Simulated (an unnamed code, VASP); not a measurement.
# SiC (Moissanite 3C) in two plane-wave programs

Wanted: the spread between two codes on one cell, functional and k mesh. The cell is taken from a series of runs on this material, whose earlier steps may have relaxed, scaled, displaced or heated it; both programs get it as it stands.

Main program and level: unnamed code; plane waves, with VASP 6.6.1 beside it; HF with an exact-exchange share of 1.

## 1. The starting structure

The structure is cubic, space group F-43m (No. 216). Conventional cell: a = 4.358 Å, b = 4.358 Å, c = 4.358 Å, α = 90.00°, β = 90.00°, γ = 90.00°. Nearest to Si lie 4 C at 1.89 Å. C has 4 Si at 1.89 Å nearest. Farther neighbours are not listed.

## 2. VASP: G0W0 gap, HF with an exact-exchange share of 1

Quasiparticle shifts depend on high empty states and on the cores, so they are the hardest test of two PAW sets.

Lines of VASP's logs that name or quote its potential files are left out.

The run reads the wave functions of an earlier VASP run, which isn't shown here.

Contents of INCAR:

```
SYSTEM = SiC
PREC = Accurate
ENCUT = 440
ISMEAR = 0
SIGMA = 0.01
LREAL = .FALSE.
LHFCALC = .TRUE.
AEXX = 1
GGA = PE
ALDAC = 0
AGGAC = 0
LASPH = .TRUE.
NBANDS = 50
PRECFOCK = Fast
ALGO = EVGW0
NELMGW = 1
ENCUTGW = 100
NOMEGA = 64
NBANDSGW = 12
LWAVE = .FALSE.
LCHARG = .FALSE.
```

Contents of POSCAR:

```
SiC
1.0
    0.0000000000      2.1790000000      2.1790000000
    2.1790000000      0.0000000000      2.1790000000
    2.1790000000      2.1790000000      0.0000000000
Si C
1 1
Direct
    0.0000000000      0.0000000000      0.0000000000
    0.2500000000      0.2500000000      0.2500000000
```

Contents of KPOINTS:

```
Automatic mesh
0
Gamma
6 6 6
0 0 0
```

Potentials, in the order of the species: Si_GW and C_GW (PBE family, release 64).

On the command line:

```sh
$ export OMP_NUM_THREADS=3
$ mpirun -np 1 vasp_std
```

Numbers of over 12 decimals in the logs are rounded to 6 here.

Output:

```text
[banner, memory and clock lines left out]
running    1 mpi-ranks, on    1 nodes
 distrk:  each k-point on    1 cores,    1 groups
 distr:  one band on    1 cores,    1 groups
 Offloading initialized ...    1 GPUs detected
 POSCAR found type information on POSCAR SiC
 POSCAR found :  2 types and       2 ions
|                                                                             |
|           W    W    AA    RRRRR   N    N  II  N    N   GGGG   !!!           |
|           W    W   A  A   R    R  NN   N  II  NN   N  G    G  !!!           |
|           W    W  A    A  R    R  N N  N  II  N N  N  G       !!!           |
|           W WW W  AAAAAA  RRRRR   N  N N  II  N  N N  G  GGG   !            |
|           WW  WW  A    A  R   R   N   NN  II  N   NN  G    G                |
|           W    W  A    A  R    R  N    N  II  N    N   GGGG   !!!           |
|                                                                             |
|     The default for ENCUTGWSOFT is different in this version of VASP.       |
|     please manually set ENCUTGWSOFT =100 in the INCAR file.                 |
|                                                                             |

 LDA part: xc-table for (Slater+PW92), standard interpolation
 found WAVECAR, reading the header
 POSCAR, INCAR and KPOINTS ok, starting setup
 FFT: planning ... GRIDC
 FFT: planning ... GRID_SOFT
 FFT: planning ... GRID
 reading WAVECAR
 the WAVECAR file was read successfully
 initial charge from wavefunction

 The Fermi energy was updated, please check that it is located mid-gap
 values below the HOMO (VB) or above the LUMO (CB) will cause erroneous energies
 E-fermi :   9.3022

 calculate exact exchange contribution
 the WAVEDER file was read successfully
energies w=
    0.000    0.000    0.865    0.000    1.729    0.000    2.588    0.000
    3.442    0.000    4.288    0.000    5.126    0.000    5.955    0.000
    6.772    0.000    7.579    0.000    8.375    0.000    9.160    0.000
    9.934    0.000   10.697    0.000   11.451    0.000   12.196    0.000
   12.934    0.000   13.664    0.000   14.390    0.000   15.111    0.000
   15.830    0.000   16.547    0.000   17.265    0.000   17.985    0.000
   18.708    0.000   19.438    0.000   20.175    0.000   20.922    0.000
   21.681    0.000   22.455    0.000   23.247    0.000   24.058    0.000
   24.893    0.000   25.755    0.000   26.648    0.000   27.577    0.000
   28.546    0.000   29.561    0.000   30.629    0.000   31.756    0.000
   32.953    0.000   34.228    0.000   35.593    0.000   37.062    0.000
   38.652    0.000   40.382    0.000   42.278    0.000   44.366    0.000
   46.684    0.000   49.277    0.000   52.202    0.000   55.531    0.000
   59.361    0.000   63.816    0.000   69.070    0.000   75.361    0.000
   83.029    0.000   92.583    0.000  104.808    0.000  120.992    0.000
  143.401    0.000  176.425    0.000  229.833    0.000  330.643    0.000
 responsefunction array rank=      59
 LDA part: xc-table for (Slater+PW92), standard interpolation

 allocating  64 responsefunctions rank=    59
 shmem allocating  64 responsefunctions rank=    59
 response function shared by NCSHMEM nodes    1
 Doing            64  frequencies on each core in blocks of            64
NQ=   1    0.0000    0.0000    0.0000,
|.........|.........|.........|.........|.........|.........|.........|.........
 performed         98000 updates of chi_q(r,r)
 total number of BLAS operations          2.75 Gflops
NQ=   2    0.1667    0.0000    0.0000,
|.........|.........|.........|.........|.........|.........|.........|.........
 performed        278000 updates of chi_q(r,r)
 total number of BLAS operations          6.65 Gflops
NQ=   3    0.3333    0.0000    0.0000,
|.........|.........|.........|.........|.........|.........|.........|.........
 performed        458000 updates of chi_q(r,r)
 total number of BLAS operations          9.70 Gflops
NQ=   4    0.5000    0.0000    0.0000,
|.........|.........|.........|.........|.........|.........|.........|.........
 performed        609000 updates of chi_q(r,r)
 total number of BLAS operations         11.64 Gflops
NQ=   5    0.1667    0.1667    0.0000,
|.........|.........|.........|.........|.........|.........|.........|.........
 performed        789000 updates of chi_q(r,r)
 total number of BLAS operations         15.39 Gflops
NQ=   6    0.3333    0.1667    0.0000,
|.........|.........|.........|.........|.........|.........|.........|.........
 performed       1072000 updates of chi_q(r,r)
 total number of BLAS operations         20.62 Gflops
NQ=   7    0.5000    0.1667    0.0000,
|.........|.........|.........|.........|.........|.........|.........|.........
 performed       1355000 updates of chi_q(r,r)
 total number of BLAS operations         24.81 Gflops
NQ=   8   -0.3333    0.1667    0.0000,
|.........|.........|.........|.........|.........|.........|.........|.........
 performed       1638000 updates of chi_q(r,r)
 total number of BLAS operations         30.03 Gflops
NQ=   9   -0.1667    0.1667    0.0000,
|.........|.........|.........|.........|.........|.........|.........|.........
 performed       1883000 updates of chi_q(r,r)
 total number of BLAS operations         35.54 Gflops
NQ=  10    0.3333    0.3333    0.0000,
|.........|.........|.........|.........|.........|.........|.........|.........
 performed       2063000 updates of chi_q(r,r)
 total number of BLAS operations         38.33 Gflops
NQ=  11    0.5000    0.3333    0.0000,
|.........|.........|.........|.........|.........|.........|.........|.........
 performed       2346000 updates of chi_q(r,r)
 total number of BLAS operations         42.73 Gflops
NQ=  12   -0.3333    0.3333    0.0000,
|.........|.........|.........|.........|.........|.........|.........|.........
 performed       2591000 updates of chi_q(r,r)
 total number of BLAS operations         46.87 Gflops
NQ=  13    0.5000    0.5000    0.0000,
|.........|.........|.........|.........|.........|.........|.........|.........
 performed       2725000 updates of chi_q(r,r)
 total number of BLAS operations         48.60 Gflops
NQ=  14    0.5000    0.3333    0.1667,
|.........|.........|.........|.........|.........|.........|.........|.........
 performed       3044000 updates of chi_q(r,r)
 total number of BLAS operations         54.49 Gflops
NQ=  15   -0.3333    0.3333    0.1667,
|.........|.........|.........|.........|.........|.........|.........|.........
 performed       3344000 updates of chi_q(r,r)
 total number of BLAS operations         59.57 Gflops
NQ=  16   -0.3333    0.5000    0.1667,
|.........|.........|.........|.........|.........|.........|.........|.........
 performed       3590000 updates of chi_q(r,r)
 total number of BLAS operations         63.74 Gflops
 resolving degeneracies of screened two electron integrals

 calculate QP shifts <psi_nk| G(iteration)W_0 |psi_nk>: iteration 1
 entering main loop
```

From OUTCAR (step 2):

```text
ion  position               nearest neighbor table
   1  0.000  0.000  0.000-   2 1.89   2 1.89   2 1.89   2 1.89
   2  0.250  0.250  0.250-   1 1.89   1 1.89   1 1.89   1 1.89

  LATTYP: Found a face centered cubic cell.
 ALAT       =     4.3580000000

 Subroutine GETGRP returns: Found 24 space group operations
 (whereof 24 operations were pure point group operations)

The static configuration has the point symmetry T_d .

 Found     16 irreducible k-points:

   k-points           NKPTS =     16   k-points in BZ     NKDIM =    216   number of bands    NBANDS=     50

   dimension x,y,z NGX =    24 NGY =   24 NGZ =   24
   dimension x,y,z NGXF=    48 NGYF=   48 NGZF=   48

   ENCUT  =  440.0 eV  32.34 Ry    5.69 a.u.   5.27  5.27  5.27*2*pi/ulx,y,z

   NELECT =       8.0000    total number of electrons

  energy-cutoff  :      440.00
  volume of cell :       20.69
      direct lattice vectors                 reciprocal lattice vectors
     0.000000000  2.179000000  2.179000000    -0.229463056  0.229463056  0.229463056
     2.179000000  0.000000000  2.179000000     0.229463056 -0.229463056  0.229463056
     2.179000000  2.179000000  0.000000000     0.229463056  0.229463056 -0.229463056

 k-points in reciprocal lattice and weights: Automatic mesh
   0.00000000  0.00000000  0.00000000       0.005
   0.16666667  0.00000000  0.00000000       0.037
   0.33333333  0.00000000  0.00000000       0.037
   0.50000000  0.00000000  0.00000000       0.019
   0.16666667  0.16666667  0.00000000       0.028
   0.33333333  0.16666667  0.00000000       0.111
   0.50000000  0.16666667  0.00000000       0.111
  -0.33333333  0.16666667  0.00000000       0.111
  -0.16666667  0.16666667  0.00000000       0.056
[...]
-0.33333333  0.33333333  0.16666667       0.111
  -0.33333333  0.50000000  0.16666667       0.056

 E-fermi :   9.3022

 QP shifts <psi_nk| G(iteration)W_0 |psi_nk>: iteration 1
 for sc-GW calculations column KS-energies equals QP-energies in previous step
 and V_xc(KS)=  KS-energies - (<T + V_ion + V_H > + <T+V_H+V_ion>^1  + <V_x>^1)
 k-point   1 :       0.0000    0.0000    0.0000
  band No.  KS-energies  QP-energies   sigma(KS)   V_xc(KS)     V^pw_x(r,r')   Z            occupation Imag(sigma)
      1     -16.4819     -11.3296     -15.6686     -21.8944     -21.8932       0.8276       2.0000       0.7749
      2       4.9229       6.6404     -15.8616     -17.8045     -17.8034       0.8840       2.0000       0.0369
      3       4.9229       6.6404     -15.8616     -17.8045     -17.8034       0.8840       2.0000       0.0369
      4       4.9229       6.6404     -15.8616     -17.8045     -17.8034       0.8840       2.0000       0.0369
      5      20.1380      16.5657     -10.6835      -6.6112      -6.6118       0.8772       0.0000      -0.0637
      6      20.9376      17.4777      -9.4690      -5.5621      -5.5623       0.8856       0.0000      -0.0584
      7      20.9376      17.4777      -9.4690      -5.5621      -5.5623       0.8856       0.0000      -0.0584
      8      20.9376      17.4777      -9.4690      -5.5621      -5.5623       0.8856       0.0000      -0.0584
    ...

 k-point   2 :       0.1667    0.0000    0.0000
  band No.  KS-energies  QP-energies   sigma(KS)   V_xc(KS)     V^pw_x(r,r')   Z            occupation Imag(sigma)
      1     -15.7696     -10.7522     -15.6931     -21.8075     -21.8063       0.8206       2.0000       0.6889
      2       1.8322       3.8471     -15.4249     -17.7253     -17.7243       0.8759       2.0000       0.0468
      3       4.4932       6.2464     -15.7821     -17.7660     -17.7649       0.8837       2.0000       0.0381
      4       4.4932       6.2464     -15.7821     -17.7660     -17.7649       0.8837       2.0000       0.0381
      5      19.9378      16.4865      -9.9004      -5.9955      -5.9956       0.8838       0.0000      -0.0587
      6      21.6417      18.0934      -9.4870      -5.4681      -5.4684       0.8829       0.0000      -0.0617
      7      21.6417      18.0934      -9.4870      -5.4681      -5.4684       0.8829       0.0000      -0.0617
      8      22.6108      18.9066     -10.5084      -6.2694      -6.2697       0.8738       0.0000      -0.0701
    ...

 k-point   3 :       0.3333    0.0000    0.0000
  band No.  KS-energies  QP-energies   sigma(KS)   V_xc(KS)     V^pw_x(r,r')   Z            occupation Imag(sigma)
      1     -13.7741      -9.1156     -15.9014     -21.6728     -21.6717       0.8071       2.0000       0.4838
      2      -3.3975      -0.7318     -15.0159     -18.1284     -18.1275       0.8564       2.0000       0.0790
      3       3.7856       5.6128     -15.7084     -17.7800     -17.7788       0.8820       2.0000       0.0399
      4       3.7856       5.6128     -15.7084     -17.7800     -17.7788       0.8820       2.0000       0.0399
      5      19.1053      15.7380     -10.0035      -6.2050      -6.2049       0.8865       0.0000      -0.0557
      6      21.3399      17.8084      -9.1627      -5.1753      -5.1757       0.8857       0.0000      -0.0607
      7      21.3399      17.8084      -9.1627      -5.1753      -5.1757       0.8857       0.0000      -0.0607
      8      24.6273      20.5904      -9.5141      -4.8565      -4.8567       0.8667       0.0000      -0.0889
    ...

 k-point   4 :       0.5000    0.0000    0.0000
  band No.  KS-energies  QP-energies   sigma(KS)   V_xc(KS)     V^pw_x(r,r')   Z            occupation Imag(sigma)
      1     -11.9295      -7.4741     -16.4104     -21.9504     -21.9492       0.8042       2.0000       0.3528
      2      -6.4924      -3.5118     -14.4860     -18.0262     -18.0253       0.8419       2.0000       0.1091
      3       3.4874       5.3492     -15.6949     -17.8082     -17.8070       0.8810       2.0000       0.0407
      4       3.4874       5.3492     -15.6949     -17.8082     -17.8070       0.8810       2.0000       0.0407
      5      18.8032      15.4638     -10.0938      -6.3320      -6.3319       0.8877       0.0000      -0.0549
      6      20.7793      17.3020      -9.0471      -5.1276      -5.1280       0.8872       0.0000      -0.0589
      7      20.7793      17.3020      -9.0471      -5.1276      -5.1280       0.8872       0.0000      -0.0589
      8      24.6383      20.5478      -8.7558      -4.0437      -4.0438       0.8681       0.0000      -0.0911
    ...

[... 4 further parts left out ...]
```

[end of part 1 of 2]

[Lines on the potential files, build, host, timing and source positions are cut from VASP's logs without a mark.]

[Logs are printed without paths, hosts, clocks, repeated set-up lines and the standing remarks that a program may print on its own settings, such as how far it seeks lower states.]

[Hosts, paths, dates, database ids (printed as entryN), source tags and the programs' standing remarks are cut or masked in the printed files.]

[VASP runs that did not converge can be left out without a line of their own.]
